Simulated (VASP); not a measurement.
# Pa (I4/mmm) in VASP: a series of runs

The runs below take Pa through single point, with PBE+U.

Everything below comes from runs of VASP 6.6.1. Logs are shortened: lines on timing, memory, paths and dates and some standing lists are left out, and cuts for length are marked.

## 1. The cell of the first run

The structure is tetragonal, space group I4/mmm (No. 139). Conventional cell: a = 3.925 Å, b = 3.925 Å, c = 3.238 Å, α = 90.00°, β = 90.00°, γ = 90.00°. Pa (site symmetry 4/mmm) has 14 Pa at 3.21 to 3.92 Å within 4.2 Å.

## 2. Single point, PBE+U, collinear spin

Contents of INCAR:

```
SYSTEM = Pa
PREC = Accurate ; ENCUT = 520
EDIFF = 1E-6 ; ISMEAR = -1
SIGMA = 0.03 ; LREAL = .False.
LASPH = .True. ; NELM = 150
ALGO = Normal ; ISIF = 2
LWAVE = .False. ; LCHARG = .True.
ISPIN = 2 ; MAGMOM = 0.112
LORBIT = 11 ; NUPDOWN = 0.112
LMAXMIX = 6 ; LDAU = .True.
LDAUTYPE = 2 ; LDAUL = 3
LDAUU = 2 ; LDAUJ = 0
LDAUPRINT = 1 ; GGA = PE
LELF = .True. ; LVHAR = .True.
NBANDS = 16
```

Contents of KPOINTS:

```
Automatic mesh
0
Gamma
  15 15 15
  0 0 0
```

Contents of POSCAR:

```
Pa
1.0
   -1.9625000000      1.9625000000      1.6190000000
    1.9625000000     -1.9625000000      1.6190000000
    1.9625000000      1.9625000000     -1.6190000000
Pa
1
Direct
    0.0000000000      0.0000000000      0.0000000000
```

Potentials or basis: VASP PAW PBE potentials, release 64 (Pa).

Launch:

```sh
> cat potpaw_PBE.64/Pa/POTCAR > POTCAR
> mpirun -np 1 vasp_std > vasp.out
```

OUTCAR:

```text
SYSTEM = Pa
   PREC = Accurate
   ENCUT = 520
   EDIFF = 1E-6
   ISMEAR = -1
   LREAL = .False.
   LASPH = .True.
   NELM = 150
   ISIF = 2
   ISPIN = 2
   LORBIT = 11
   NUPDOWN = 0.112
   GGA = PE

 ion  position               nearest neighbor table
   1  0.000  0.000  0.000-

  LATTYP: Found a body centered tetragonal cell.
 ALAT       =     3.9250000000
 C/A-ratio  =     0.8249681529

  Lattice vectors:

 A1 = (  -1.9625000000,   1.9625000000,   1.6190000000)
 A2 = (   1.9625000000,  -1.9625000000,   1.6190000000)
 A3 = (   1.9625000000,   1.9625000000,  -1.6190000000)

Analysis of symmetry for initial positions (statically):
=====================================================================
 Subroutine PRICEL returns:
 Original cell was already a primitive cell.

 Routine SETGRP: Setting up the symmetry group for a
 body centered tetragonal supercell.

 Subroutine GETGRP returns: Found 16 space group operations
 (whereof 16 operations were pure point group operations)
 out of a pool of 16 trial point group operations.

The static configuration has the point symmetry D_4h.

Analysis of symmetry for dynamics (positions and initial velocities):
=====================================================================
 Subroutine PRICEL returns:
 Original cell was already a primitive cell.

 Routine SETGRP: Setting up the symmetry group for a
 body centered tetragonal supercell.

 Subroutine GETGRP returns: Found 16 space group operations
 (whereof 16 operations were pure point group operations)
 out of a pool of 16 trial point group operations.

The dynamic configuration has the point symmetry D_4h.

Analysis of structural, dynamic, and magnetic symmetry:
=====================================================================
 Subroutine PRICEL returns:
 Original cell was already a primitive cell.

 Routine SETGRP: Setting up the symmetry group for a
 body centered tetragonal supercell.

 Subroutine GETGRP returns: Found 16 space group operations
 (whereof 16 operations were pure point group operations)
 out of a pool of 16 trial point group operations.

The overall configuration has the point symmetry D_4h.

 Subroutine INISYM returns: Found 16 space group operations
 (whereof 16 operations are pure point group operations),
 and found     1 'primitive' translations

----------------------------------------------------------------------------------------

                                     Primitive cell

  volume of cell :      24.9417

  direct lattice vectors                    reciprocal lattice vectors
    -1.962500000  1.962500000  1.619000000     0.000000000  0.254777070  0.308832613
     1.962500000 -1.962500000  1.619000000     0.254777070  0.000000000  0.308832613
     1.962500000  1.962500000 -1.619000000     0.254777070  0.254777070  0.000000000

  length of vectors
     3.213094070  3.213094070  3.213094070     0.400361010  0.400361010  0.360309188

  position of ions in fractional coordinates (direct lattice)
     0.000000000  0.000000000  0.000000000

  ion indices of the primitive-cell ions
   primitive index   ion index
                 1           1

[... 100 lines left out ...]
   GGA     = PE    functional components
   LHFCALC =     F    Hartree Fock is set to
   AEXX    =    0.0000 exact exchange contribution
   IVDW    =     0    specifies the selected vdW correction
   LEPSILON=     F    determine dielectric tensor
   LRPA    =     F    only Hartree local field effects (RPA)
 spin polarized calculation
  energy-cutoff  :      520.00
  volume of cell :       24.94
 maximum number of plane-waves:       710
   NGX = 11   NGY = 11   NGZ = 11

atom =   1  type =  1  l = 3

 onsite density matrix

spin component  1

  0.0780  0.0000 -0.0251 -0.0000 -0.0000 -0.0000  0.0000
  0.0000  0.0528 -0.0000  0.0000 -0.0000 -0.0000 -0.0000
 -0.0251 -0.0000  0.1438  0.0000 -0.0000  0.0000 -0.0000
 -0.0000  0.0000  0.0000  0.0382  0.0000  0.0000  0.0000
 -0.0000 -0.0000 -0.0000  0.0000  0.1438 -0.0000  0.0251
 -0.0000 -0.0000  0.0000  0.0000 -0.0000  0.0697  0.0000
  0.0000 -0.0000 -0.0000  0.0000  0.0251  0.0000  0.0780

spin component  2

  0.0654 -0.0000 -0.0257 -0.0000 -0.0000 -0.0000  0.0000
 -0.0000  0.0416 -0.0000  0.0000 -0.0000  0.0000 -0.0000
 -0.0257 -0.0000  0.1384  0.0000 -0.0000  0.0000  0.0000
 -0.0000  0.0000  0.0000  0.0313  0.0000  0.0000  0.0000
 -0.0000 -0.0000 -0.0000  0.0000  0.1384 -0.0000  0.0257
 -0.0000  0.0000  0.0000  0.0000 -0.0000  0.0596  0.0000
  0.0000 -0.0000  0.0000  0.0000  0.0257  0.0000  0.0654

 occupancies and eigenvectors

  o =  0.0313  v =  0.0000  0.0000  0.0000  0.0000  0.0000  0.0000  0.0000  0.0000 -0.0000 -0.0000  1.0000 -0.0000 -0.0000 -0.0000      0.0000  0.0000  0.0000  0.0000  0.0000  0.0000  0.0000  0.0000  0.0000  0.0000  0.0000  0.0000  0.0000  0.0000
  o =  0.0382  v =  0.0000 -0.0000 -0.0000  1.0000  0.0000 -0.0000 -0.0000  0.0000  0.0000  0.0000  0.0000  0.0000  0.0000  0.0000      0.0000  0.0000  0.0000  0.0000  0.0000  0.0000  0.0000  0.0000  0.0000  0.0000  0.0000  0.0000  0.0000  0.0000
  o =  0.0416  v =  0.0000  0.0000  0.0000  0.0000  0.0000  0.0000  0.0000  0.0000  1.0000 -0.0000 -0.0000  0.0000 -0.0000 -0.0000      0.0000  0.0000  0.0000  0.0000  0.0000  0.0000  0.0000  0.0000  0.0000  0.0000  0.0000  0.0000  0.0000  0.0000
  o =  0.0528  v =  0.0000  1.0000 -0.0000  0.0000 -0.0000 -0.0000  0.0000  0.0000  0.0000  0.0000  0.0000  0.0000  0.0000  0.0000      0.0000  0.0000  0.0000  0.0000  0.0000  0.0000  0.0000  0.0000  0.0000  0.0000  0.0000  0.0000  0.0000  0.0000
  o =  0.0572  v =  0.0000  0.0000  0.0000  0.0000  0.0000  0.0000  0.0000  0.0000  0.0000  0.0000  0.0000 -0.3021  0.0000  0.9533      0.0000  0.0000  0.0000  0.0000  0.0000  0.0000  0.0000  0.0000  0.0000  0.0000  0.0000  0.0000  0.0000  0.0000
  o =  0.0572  v =  0.0000  0.0000  0.0000  0.0000  0.0000  0.0000  0.0000 -0.9533  0.0000 -0.3021 -0.0000 -0.0000 -0.0000  0.0000      0.0000  0.0000  0.0000  0.0000  0.0000  0.0000  0.0000  0.0000  0.0000  0.0000  0.0000  0.0000  0.0000  0.0000
  o =  0.0596  v =  0.0000  0.0000  0.0000  0.0000  0.0000  0.0000  0.0000  0.0000 -0.0000  0.0000 -0.0000 -0.0000 -1.0000  0.0000      0.0000  0.0000  0.0000  0.0000  0.0000  0.0000  0.0000  0.0000  0.0000  0.0000  0.0000  0.0000  0.0000  0.0000
  o =  0.0695  v =  0.0000 -0.0000  0.0000  0.0000 -0.3200 -0.0000  0.9474  0.0000  0.0000  0.0000  0.0000  0.0000  0.0000  0.0000      0.0000  0.0000  0.0000  0.0000  0.0000  0.0000  0.0000  0.0000  0.0000  0.0000  0.0000  0.0000  0.0000  0.0000
  o =  0.0695  v = -0.9474  0.0000 -0.3200 -0.0000 -0.0000 -0.0000  0.0000  0.0000  0.0000  0.0000  0.0000  0.0000  0.0000  0.0000      0.0000  0.0000  0.0000  0.0000  0.0000  0.0000  0.0000  0.0000  0.0000  0.0000  0.0000  0.0000  0.0000  0.0000
  o =  0.0697  v =  0.0000 -0.0000  0.0000 -0.0000  0.0000 -1.0000 -0.0000  0.0000  0.0000  0.0000  0.0000  0.0000  0.0000  0.0000      0.0000  0.0000  0.0000  0.0000  0.0000  0.0000  0.0000  0.0000  0.0000  0.0000  0.0000  0.0000  0.0000  0.0000
  o =  0.1466  v =  0.0000  0.0000  0.0000  0.0000  0.0000  0.0000  0.0000  0.0000 -0.0000 -0.0000  0.0000  0.9533 -0.0000  0.3021      0.0000  0.0000  0.0000  0.0000  0.0000  0.0000  0.0000  0.0000  0.0000  0.0000  0.0000  0.0000  0.0000  0.0000
  o =  0.1466  v =  0.0000  0.0000  0.0000  0.0000  0.0000  0.0000  0.0000  0.3021  0.0000 -0.9533 -0.0000 -0.0000 -0.0000  0.0000      0.0000  0.0000  0.0000  0.0000  0.0000  0.0000  0.0000  0.0000  0.0000  0.0000  0.0000  0.0000  0.0000  0.0000
  o =  0.1523  v = -0.3200  0.0000  0.9474  0.0000  0.0000  0.0000  0.0000  0.0000  0.0000  0.0000  0.0000  0.0000  0.0000  0.0000      0.0000  0.0000  0.0000  0.0000  0.0000  0.0000  0.0000  0.0000  0.0000  0.0000  0.0000  0.0000  0.0000  0.0000
  o =  0.1523  v =  0.0000 -0.0000  0.0000  0.0000 -0.9474  0.0000 -0.3200  0.0000  0.0000  0.0000  0.0000  0.0000  0.0000  0.0000      0.0000  0.0000  0.0000  0.0000  0.0000  0.0000  0.0000  0.0000  0.0000  0.0000  0.0000  0.0000  0.0000  0.0000

 number of electron      13.0000000 magnetization       0.1120000

 Free energy of the ion-electron system (eV)
  ---------------------------------------------------
  ext. energy  EPLUGINS =         0.00000000
  ---------------------------------------------------
  free energy    TOTEN  =        -8.28098225 eV

  energy without entropy =       -8.27570769  energy(sigma->0) =       -8.27834497

 E-fermi :  13.0700     XC(G=0): -12.1890

 val. band max:       13.1452927829   @ k =  -0.4000   0.4667   0.0667
 cond. band min:      13.0722177291   @ k =  -0.2667  -0.4000   0.2000
 fundamental gap:     -0.0730750537
 Fermi energy:        13.1459128592

 spin component 1

 k-point     1 :       0.0000    0.0000    0.0000
  band No.  band energies     occupation
      1     -29.5588      1.00000
      2      -4.0717      1.00000
      3      -4.0717      1.00000
      4      -3.6124      1.00000
      5       8.1304      1.00000
      6      12.5819      1.00000
[... 895 lines left out ...]
      5      10.4447      1.00000
      6      11.6894      1.00000
[... 8 lines left out ...]
     15      18.4672      0.00000
     16      20.1069      0.00000

 [... further k-points ...]

------------------------ aborting loop because EDIFF is reached ----------------------------------------

  FORCE on cell =-STRESS in cart. coord.  units (eV):
  Direction    XX          YY          ZZ          XY          YZ          ZX
  --------------------------------------------------------------------------------------
  -------------------------------------------------------------------------------------
  Total        0.9333619      0.9333619      0.6085314      0.0000000     -0.0000000      0.0000000
  in kB       59.9562550     59.9562550     39.0901588      0.0000000     -0.0000000      0.0000000
  external PRESSURE =      53.0008896 kB  Pullay stress =       0.0000000 kB

 VOLUME and BASIS-vectors are now :
 -----------------------------------------------------------------------------
  energy-cutoff  :      520.00
  volume of cell :       24.94
      direct lattice vectors                 reciprocal lattice vectors
    -1.962500000  1.962500000  1.619000000     0.000000000  0.254777070  0.308832613
     1.962500000 -1.962500000  1.619000000     0.254777070  0.000000000  0.308832613
     1.962500000  1.962500000 -1.619000000     0.254777070  0.254777070  0.000000000

 POSITION                                       TOTAL-FORCE (eV/Angst)
 -----------------------------------------------------------------------------------
      0.00000      0.00000      0.00000        -0.000000      0.000000     -0.000000
 -----------------------------------------------------------------------------------
    total drift:                                0.000000     -0.000000     -0.000000

  FREE ENERGIE OF THE ION-ELECTRON SYSTEM (eV)
  ---------------------------------------------------
  free  energy   TOTEN  =        -8.2809822502 eV

  energy  without entropy=       -8.2757076894  energy(sigma->0) =       -8.27834497

 total charge

# of ion       s       p       d       f       tot
--------------------------------------------------
    1        2.259   5.798   1.821   1.132  11.009

 magnetization (x)

# of ion       s       p       d       f       tot
--------------------------------------------------
    1        0.003   0.005   0.019   0.064   0.090
```

Run time: 78 s. Hardware: 1 thread of Intel Xeon Platinum 8559C (Emerald Rapids), shared host; peak memory 0.31 GiB.

What came out:

- Free energy: -8.2810 eV
- Pressure: 5.3 GPa
- Net moment: 0.11 μB per cell
- Site moments: Pa +0.09 μB
- Valence electrons inside the program's atomic spheres: Pa 11.01

Stress tensor (GPa, compression positive):
```
6.00 0.00 0.00
0.00 6.00 0.00
0.00 0.00 3.91
```

Eigenvalues of the final occupation matrices:
```csv
site,spin,trace,eigenvalues
site 1 f,1,0.60,0.04 0.05 0.07 0.07 0.07 0.15 0.15
site 1 f,2,0.54,0.03 0.04 0.06 0.06 0.06 0.15 0.15
```

Caveat: the cell stands under pressure; spin-orbit coupling is left out, which moves the levels of the heavy elements; the total moment is fixed, so each spin has its own Fermi level and the state may be an excited one; the U is typed as a test and isn't derived for this compound.

## 3. Single point, PBE+U, collinear spin

Contents of INCAR:

```
SYSTEM = Pa
ALGO = Normal ; EDIFF = 1E-6
ENCUT = 520 ; GGA = PE
ISIF = 2 ; ISMEAR = -1
ISPIN = 2 ; LASPH = .TRUE.
LCHARG = .TRUE. ; LDAU = .TRUE.
LDAUJ = 0 ; LDAUL = 3
LDAUPRINT = 1 ; LDAUTYPE = 2
LDAUU = 2 ; LELF = .TRUE.
LMAXMIX = 6 ; LORBIT = 11
LREAL = .FALSE. ; LVHAR = .TRUE.
LWAVE = .FALSE. ; MAGMOM = 0.675
NBANDS = 16 ; NELM = 150
NUPDOWN = 0.675 ; PREC = Accurate
SIGMA = 0.03
```

Contents of KPOINTS:

```
k-points
0
G
  15 15 15
  0 0 0
```

POSCAR is that of step 2.

Potentials or basis: VASP PAW PBE potentials, release 64 (Pa).

Launch:

```sh
> cat potpaw_PBE.64/Pa/POTCAR > POTCAR
> mpirun -np 1 vasp_std > vasp.out
```

It took 82 s on 1 thread of Intel Xeon Platinum 8559C (Emerald Rapids), shared host; peak memory 0.31 GiB.

It converged, with:

```yaml
Free_energy: -8.2194 eV
Pressure: 5.7 GPa
Net_moment: 0.68 μB per cell
Site_moments: Pa +0.54 μB
Valence_electrons_inside_the_program's_atomic_spheres: Pa 11.02
```

Stress tensor (GPa, compression positive):
```
6.58 0.00 0.00
0.00 6.58 0.00
0.00 0.00 4.04
```

Eigenvalues of the final occupation matrices:
```
    site  spin  trace                         eigenvalues
site 1 f     1   0.78  0.05 0.08 0.10 0.10 0.10 0.17 0.17
site 1 f     2   0.39  0.02 0.03 0.04 0.04 0.04 0.12 0.12
```

Caveat: the cell stands under pressure; spin-orbit coupling is left out, which moves the levels of the heavy elements; the total moment is fixed, so each spin has its own Fermi level and the state may be an excited one; the U is typed as a test and isn't derived for this compound.
